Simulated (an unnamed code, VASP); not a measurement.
# TlF in two plane-wave programs

Aim: how closely do two programs agree when they are given the same cell, functional and k mesh?

Program: the unnamed code. Level of theory: plane waves, with VASP 6.6.1 beside it; single point at LDA. Results are calculated unless marked as measured.

The database entry behind the starting cell is an old determination (1935), so it need not match the best structure at ambient conditions.

**1. The structure**

Symmetry: Fmmm, No. 69, orthorhombic system. Conventional cell: a = 5.180 Å, b = 5.495 Å, c = 6.080 Å, α = 90.00°, β = 90.00°, γ = 90.00°. Nearest to Tl lie 2 F at 2.59 Å. F has 2 Tl at 2.59 Å nearest. Farther neighbours and most contacts between anions are not listed.

**2. VASP: single point, LDA**

With cell and atoms fixed, the geometry can't cause a difference; cores, projectors, grids and the points listed under the comparison can.

Lines of VASP's logs that name or quote its potential files are left out.

File INCAR:

```
SYSTEM = TlF
PREC = Accurate
ENCUT = 520
EDIFF = 1E-07
NELM = 100
ISMEAR = 0
SIGMA = 0.01
LREAL = .FALSE.
ALGO = Normal
GGA = CA
NBANDS = 16
LORBIT = 11
LWAVE = .FALSE.
LCHARG = .FALSE.
KPAR = 2
```

File POSCAR:

```
TlF
1.0
    0.0000000000      2.7475000000      3.0400000000
    2.5900000000      0.0000000000      3.0400000000
    2.5900000000      2.7475000000      0.0000000000
Tl F
1 1
Direct
    0.0000000000      0.0000000000      0.0000000000
    0.5000000000      0.5000000000      0.5000000000
```

File KPOINTS:

```
Automatic mesh
0
Gamma
6 6 6
0 0 0
```

Potentials, in the order of the species: Tl_d and F (PBE family, release 64).

The run is started by

```sh
> mpirun -np 2 vasp_std
```

Numbers of over 12 decimals in the logs are rounded to 6 here.

What it wrote:

```text
[banner, memory and clock lines left out]
running    2 mpi-ranks, on    1 nodes
 distrk:  each k-point on    1 cores,    2 groups
 distr:  one band on    1 cores,    1 groups

 POSCAR found type information on POSCAR TlF
 POSCAR found :  2 types and       2 ions
|                                                                             |
|               ----> ADVICE to this user running VASP <----                  |
|                                                                             |
|     You enforced a specific xc type in the INCAR file but a different       |
|     [... a line on the potential file left out ...]
|     I HOPE YOU KNOW WHAT YOU ARE DOING!                                     |
|                                                                             |

 LDA part: xc-table for (Slater(with rela. corr.)+CA(PZ))
 , standard interpolation
 POSCAR, INCAR and KPOINTS ok, starting setup
 FFT: planning ... GRIDC
 FFT: planning ... GRID_SOFT
 FFT: planning ... GRID
 WAVECAR not read
 entering main loop
       N       E                     dE             d eps       ncg     rms          rms(c)
DAV:   1     0.957333448798E+02    0.95733E+02   -0.11019E+04  1536   0.115E+03
DAV:   2    -0.695997581825E+01   -0.10269E+03   -0.10005E+03  1776   0.263E+02
DAV:   3    -0.952303440921E+01   -0.25631E+01   -0.25597E+01  1816   0.403E+01
DAV:   4    -0.953421598744E+01   -0.11182E-01   -0.11181E-01  1928   0.291E+00
DAV:   5    -0.953431081176E+01   -0.94824E-04   -0.94824E-04  1864   0.266E-01    0.547E+00
DAV:   6    -0.850533650807E+01    0.10290E+01   -0.42041E+00  1480   0.192E+01    0.326E+00
DAV:   7    -0.846267773745E+01    0.42659E-01   -0.36595E-01  1576   0.425E+00    0.160E+00
DAV:   8    -0.843020736031E+01    0.32470E-01   -0.75606E-02  1640   0.232E+00    0.265E-01
DAV:   9    -0.842973715849E+01    0.47020E-03   -0.63262E-03  1832   0.498E-01    0.938E-02
DAV:  10    -0.842984322026E+01   -0.10606E-03   -0.88674E-04  1696   0.241E-01    0.398E-02
DAV:  11    -0.842982243540E+01    0.20785E-04   -0.43810E-04  1648   0.157E-01    0.247E-02
DAV:  12    -0.842980302954E+01    0.19406E-04   -0.10595E-04  1648   0.703E-02    0.587E-03
DAV:  13    -0.842980224785E+01    0.78169E-06   -0.90794E-06  1752   0.207E-02    0.114E-03
DAV:  14    -0.842980229731E+01   -0.49457E-07   -0.43913E-07  1840   0.425E-03
   1 F= -.84298023E+01 E0= -.84298023E+01  d E =-.270751E-74
```

Parts of OUTCAR (step 2):

```text
ion  position               nearest neighbor table
   1  0.000  0.000  0.000-   2 2.59   2 2.59   2 2.75   2 2.75
   2  0.500  0.500  0.500-   1 2.59   1 2.59   1 2.75   1 2.75

  LATTYP: Found a face centered orthorhombic cell.
 ALAT       =     5.1800000000
 B/A-ratio  =     1.0608108108
 C/A-ratio  =     1.1737451737

 Subroutine GETGRP returns: Found  8 space group operations
 (whereof  8 operations were pure point group operations)

The static configuration has the point symmetry D_2h.

 Found     46 irreducible k-points:

   k-points           NKPTS =     46   k-points in BZ     NKDIM =     46   number of bands    NBANDS=     16

   dimension x,y,z NGX =    30 NGY =   30 NGZ =   28
   dimension x,y,z NGXF=    60 NGYF=   60 NGZF=   56

   ENCUT  =  520.0 eV  38.22 Ry    6.18 a.u.   7.62  7.43  7.02*2*pi/ulx,y,z

   NELECT =      20.0000    total number of electrons

 k-points in reciprocal lattice and weights: Automatic mesh
   0.00000000  0.00000000  0.00000000       0.005
   0.16666667  0.00000000  0.00000000       0.037
   0.33333333  0.00000000 -0.00000000       0.037
   0.50000000  0.00000000 -0.00000000       0.019
   0.16666667  0.16666667  0.00000000       0.009
   0.33333333  0.16666667 -0.00000000       0.037
   0.50000000  0.16666667 -0.00000000       0.037
  -0.33333333  0.16666667  0.00000000       0.037
  -0.16666667  0.16666667 -0.00000000       0.019
[...]
-0.16666667  0.33333333  0.50000000       0.009
   0.00000000  0.50000000  0.50000000       0.005

 average (electrostatic) potential at core
       1 -85.2394       2 -75.1163

 E-fermi :   2.2721

 k-point     1 :       0.0000    0.0000    0.0000
  band No.  band energies     occupation
    ...
      6      -7.1105      2.00000
      7      -2.9253      2.00000
      8      -0.8951      2.00000
      9      -0.6732      2.00000
     10      -0.4833      2.00000
     11      10.7162      0.00000
     12      11.9867      0.00000
     13      12.8170      0.00000
     14      14.1612      0.00000
     15      14.9356      0.00000
    ...

 k-point     2 :       0.1667    0.0000    0.0000
  band No.  band energies     occupation
    ...
      6      -7.1621      2.00000
      7      -3.1053      2.00000
      8      -0.6637      2.00000
      9      -0.5162      2.00000
     10      -0.1664      2.00000
     11       8.7950      0.00000
     12      10.4863      0.00000
     13      11.7686      0.00000
     14      13.2798      0.00000
     15      15.8106      0.00000
    ...

 k-point     3 :       0.3333    0.0000   -0.0000
  band No.  band energies     occupation
    ...
      6      -7.1639      2.00000
      7      -3.2449      2.00000
      8      -0.4491      2.00000
      9      -0.4102      2.00000
     10       1.0269      2.00000
     11       5.7067      0.00000
     12       9.0850      0.00000
     13      10.6509      0.00000
     14      12.9742      0.00000
     15      16.3909      0.00000
    ...

  Total        0.2271008     -0.6677834     -1.1847198      0.0000000      0.0000000      0.0000000
  in kB        8.4098485    -24.7289203    -43.8717741      0.0000000      0.0000000      0.0000000
  external PRESSURE =     -20.0636153 kB  Pullay stress =       0.0000000 kB

  energy-cutoff  :      520.00
  volume of cell :       43.27
      direct lattice vectors                 reciprocal lattice vectors
     0.000000000  2.747500000  3.040000000    -0.193050193  0.181983621  0.164473684
     2.590000000  0.000000000  3.040000000     0.193050193 -0.181983621  0.164473684
     2.590000000  2.747500000  0.000000000     0.193050193  0.181983621 -0.164473684

 POSITION                                       TOTAL-FORCE (eV/Angst)
 -----------------------------------------------------------------------------------
      0.00000      0.00000      0.00000         0.000000      0.000000      0.000000
      2.59000      2.74750      3.04000        -0.000000     -0.000000     -0.000000
 -----------------------------------------------------------------------------------
    total drift:                                0.000000      0.000000      0.000000

  FREE ENERGIE OF THE ION-ELECTRON SYSTEM (eV)
  ---------------------------------------------------
  free  energy   TOTEN  =        -8.4298022973 eV

  energy  without entropy=       -8.4298022973  energy(sigma->0) =       -8.42980230

 total charge
# of ion       s       p       d       tot
------------------------------------------
    1        1.291   0.129   9.679  11.099
    2        1.736   4.267   0.000   6.003
--------------------------------------------------
tot          3.027   4.396   9.679  17.102

[... 3 further parts left out ...]
```

The gap is read on the k-mesh alone, so it is an upper bound where the band edges lie off the mesh. The PAW data sets were made with PBE, though LDA sets exist; this is a small mismatch.

**3. The unnamed code: single point, LDA**

The unnamed code runs on its default PAW (the set named soft_2) files.

The same cell, functional (in two slightly different forms), mesh and smearing now go to the unnamed code, which takes its cutoff from its data sets.

File input.yaml:

```yaml
crystal:
  lattice:
    - [0.0, 2.7475, 3.04]
    - [2.59, 0.0, 3.04]
    - [2.59, 2.7475, 0.0]
  atoms:
    - { symbol: Tl, position: [0.0, 0.0, 0.0] }
    - { symbol: F, position: [0.5, 0.5, 0.5] }
hamiltonian:
  xc: lda
  pseudopotentials: { kind: paw }
kpoints:
  mp_grid: { grid: [6, 6, 6] }
scf:
  occupations: { method: gaussian, width: 0.01 }
  n_extra_bands: 4
output:
  forces: true
  stress: true
  eigenvalues: true
```

The run is started by

```sh
> dft run input.yaml --threads 2 --pin off --max-ram 4608MiB --backend cpu --events-out ev --progress --plain --runs-dir out
```

What it wrote:

```text
scf.n_extra_bands = 4 over 10 filled bands (N_el = 20.0): the run solves 14 bands
Engine: dft, aarch64-unknown-linux-gnu
Pseudopotentials: kind: paw
Pseudopotential: Tl, paw, valence charge 13, recommended cutoff 420 eV (normal), Tl.paw
Pseudopotential: F, paw, valence charge 7, recommended cutoff 420 eV (normal), F.paw
Functional definition: SPW92
  exchange = slater_x
  correlation = pw_c
Crystal: 2 atoms, lattice volume = 43.265 Å³
Basis set: ecut = 420 eV, 831 PW (Γ)
Bands: 14, of which v1, the nominal top of the filled ones, is band 10 counted from 1 (9 counted from 0)
Symmetry: 8 space group operations
Space group: Fmmm (ITA 69), of the structure as read, at distance tolerance 3.5e-5 Å
k-points: 46 of 216
Non-local potential: Tl, projectors of the file, l = 0: 2, l = 1: 2, l = 2: 2, l = 3: 1
Non-local potential: F, projectors of the file, l = 0: 2, l = 1: 2, l = 2: 1
PAW form: soft (Blöchl's): semilocal exchange-correlation on the pseudo side does not see the compensation charge
PAW frozen core: Tl, regenerated for the run's functional, and the local potential with it (the file was generated under x = pbe(κ = 0.804, μ = 0.219515), c = pbe(β = 0.066725))
PAW frozen core: F, regenerated for the run's functional, and the local potential with it (the file was generated under x = pbe(κ = 0.804, μ = 0.219515), c = pbe(β = 0.066725))
PAW one-centre angular grid: Tl, 590 points (default); XC on 64 Gauss nodes
PAW one-centre angular grid: F, 110 points (default); XC on 64 Gauss nodes
Initial density: superposition of atomic densities (neutral atoms: chi_scale 0, normalization atom), corrected by the library's trained network
Initial wavefunctions: pseudopotential atomic-orbital guess
Functional: x = slater, c = lda
SCF iter   1: F=—  HF=-11940.647280 eV  |F-HF|=—  |Δ(HF+E_count)|=         —  Δρ=1.66e-2  dr2=9.54e-2  ethr=1.77e-3  ⟨swp⟩=6.1  Hψ=3445  notcnv=0
preconditioner: auto → none  [insulator: Δε(μ)=1.548 eV  Ē_g=14.994 eV  σ=0.010 eV  W_gap=1.00  n_scr=12 (ndim 8)  ℏωp=25.2 eV  f_vac=0.039  D(μ)=0.00/eV (n_scr^D=0)  ε∞_Penn≈3.8]
SCF iter   2: F=—  HF=-11940.638123 eV  |F-HF|=—  |Δ(HF+E_count)|=   9.16e-3  Δρ=1.50e-2  dr2=6.38e-2  ethr=4.77e-4  ⟨swp⟩=2.0  Hψ=1645  notcnv=0
SCF iter   3: F=—  HF=-11940.621844 eV  |F-HF|=—  |Δ(HF+E_count)|=   1.63e-2  Δρ=1.29e-3  dr2=4.25e-4  ethr=3.19e-4  ⟨swp⟩=2.0  Hψ=1248  notcnv=0
SCF iter   4: F=—  HF=-11940.621683 eV  |F-HF|=—  |Δ(HF+E_count)|=   1.61e-4  Δρ=4.54e-4  dr2=2.94e-5  ethr=2.12e-6  ⟨swp⟩=2.2  Hψ=1320  notcnv=0
SCF iter   5: F=—  HF=-11940.621674 eV  |F-HF|=—  |Δ(HF+E_count)|=   8.21e-6  Δρ=1.74e-5  dr2=2.01e-7  ethr=1.47e-7  ⟨swp⟩=2.1  Hψ=1108  notcnv=0
SCF iter   6: F=-11940.621674 eV  HF=-11940.621674 eV  |F-HF|=4.67e-9  |Δ(HF+E_count)|=   5.77e-8  Δρ=8.11e-6  dr2=1.35e-8  ethr=5.00e-10  ⟨swp⟩=4.9  Hψ=2537  notcnv=0
SCF 1 converged in 6 iterations: F = -11940.621674 eV  dr2 = 1.35e-8
  greatest PAW one-centre occupation: 0.970 electrons in one spin orbital (limit 2), on the Tl atom at site 0 (counted from 0), in its partial waves of l = 2
SCF converged after 6 iterations
Free energy (F): -11940.621674 eV
Harris-Foulkes:  -11940.621674 eV  (|F-HF|=4.67e-9)
Internal energy: -11940.621674 eV  (E = F + TS)
E sigma→0 (E₀):  -11940.621674 eV
Fermi energy:    6.120535 eV
--- Per-component energies (eV) ---
  E_band       = -54.639408
  E_kinetic    = 535.816655
  E_local      = -1545.164595  (includes V_loc(G=0)·N_el)
  E_nonlocal   = 397.884184
  E_hartree    = 569.380455
  E_xc         = -306.799653
  E_vxc        = -243.638201  (∫ρ·V_xc dr)
  E_paw        = -10053.231214  (= ΣΔE_a)
  E_vpaw       = -338.300892  (= ΣTr[D̂ρ^β])
  E_aug_tail   = 0.002036  (compensation charges beyond the density's cutoff)
  E_ewald      = -1538.481234
  E_core_change = -0.028309  (= ΣΔE_core)
  E_smearing   = -0.000000  (= −TS)
  E_closure    = 0.000000  (closes the sum)
  Σ components = -11940.621674   (vs F -11940.621674, Δ=0.00e0)
--- Forces (eV/Å), atoms counted from 1 ---
  atom   1  Tl     0.00000000     0.00000000     0.00000000
  atom   2  F      0.00000000    -0.00000000    -0.00000000
  max |Σ_I F_I| component: 4.56e-29 eV/Å
--- Stress (GPa, compression-positive) ---
        0.854385      -0.000000       0.000000
       -0.000000      -2.359477       0.000000
        0.000000       0.000000      -4.201717
  P = ⅓ Tr σ = -1.9023 GPa (-19.023 kbar)
--- Band table (eV; the first three rows and the last of 46) ---
  k-point 0: bands = [... 6 lower, 0.1645, 2.2139, 2.4354, 2.6248, 13.8135, 15.0780, 15.9046, 17.2775]
  k-point 1: bands = [... 6 lower, -0.0120, 2.4437, 2.5912, 2.9372, 11.8942, 13.5844, 14.8628, 16.3840]
  k-point 2: bands = [... 6 lower, -0.1496, 2.6573, 2.6955, 4.1227, 8.8118, 12.1894, 13.7507, 16.0707]
  k-point 45: bands = [... 6 lower, 1.4628, 1.9683, 2.2414, 2.2544, 8.2189, 12.7745, 13.1663, 14.6466]
```

Run time: 1.6 s. Hardware: 2 threads of Arm Neoverse N1, shared host; peak memory 0.28 GiB.

The run ends at a pressure of -1.90 GPa.

**4. Differences**

Known differences besides the PAW data sets themselves: the two LDA forms differ slightly; the cutoff is 420 eV in the unnamed code and 520 eV in VASP; the unnamed code makes its cores anew for this functional, VASP keeps those of its PBE data sets. Total energies have different zeros and are not compared.

The two programs side by side:

```csv
quantity,unnamed code,VASP,difference
pressure (GPa),-1.90,-2.01,+0.10
gap on the k mesh (eV),1.787,1.751,+0.036
```

The unnamed code's pressure holds a Pulay correction of 0.42 GPa; VASP's holds none.

**5. Results**

```
difference in gap on the k mesh (single point, LDA) : 0.036 eV
```

What this shows: The difference in gap on the k mesh is 0.036 eV (single point, LDA), within the 0.08 eV picked in this series as the mark of a large difference. How closely two codes agree says nothing of how well the functional describes the real material.

[Lines on the potential files, build, host, timing and source positions are cut from VASP's logs without a mark.]

[Logs are printed without paths, hosts, clocks, repeated set-up lines and the standing remarks that a program may print on its own settings, such as how far it seeks lower states.]

[Hosts, paths, dates, database ids (printed as entryN), source tags and the programs' standing remarks are cut or masked in the printed files.]
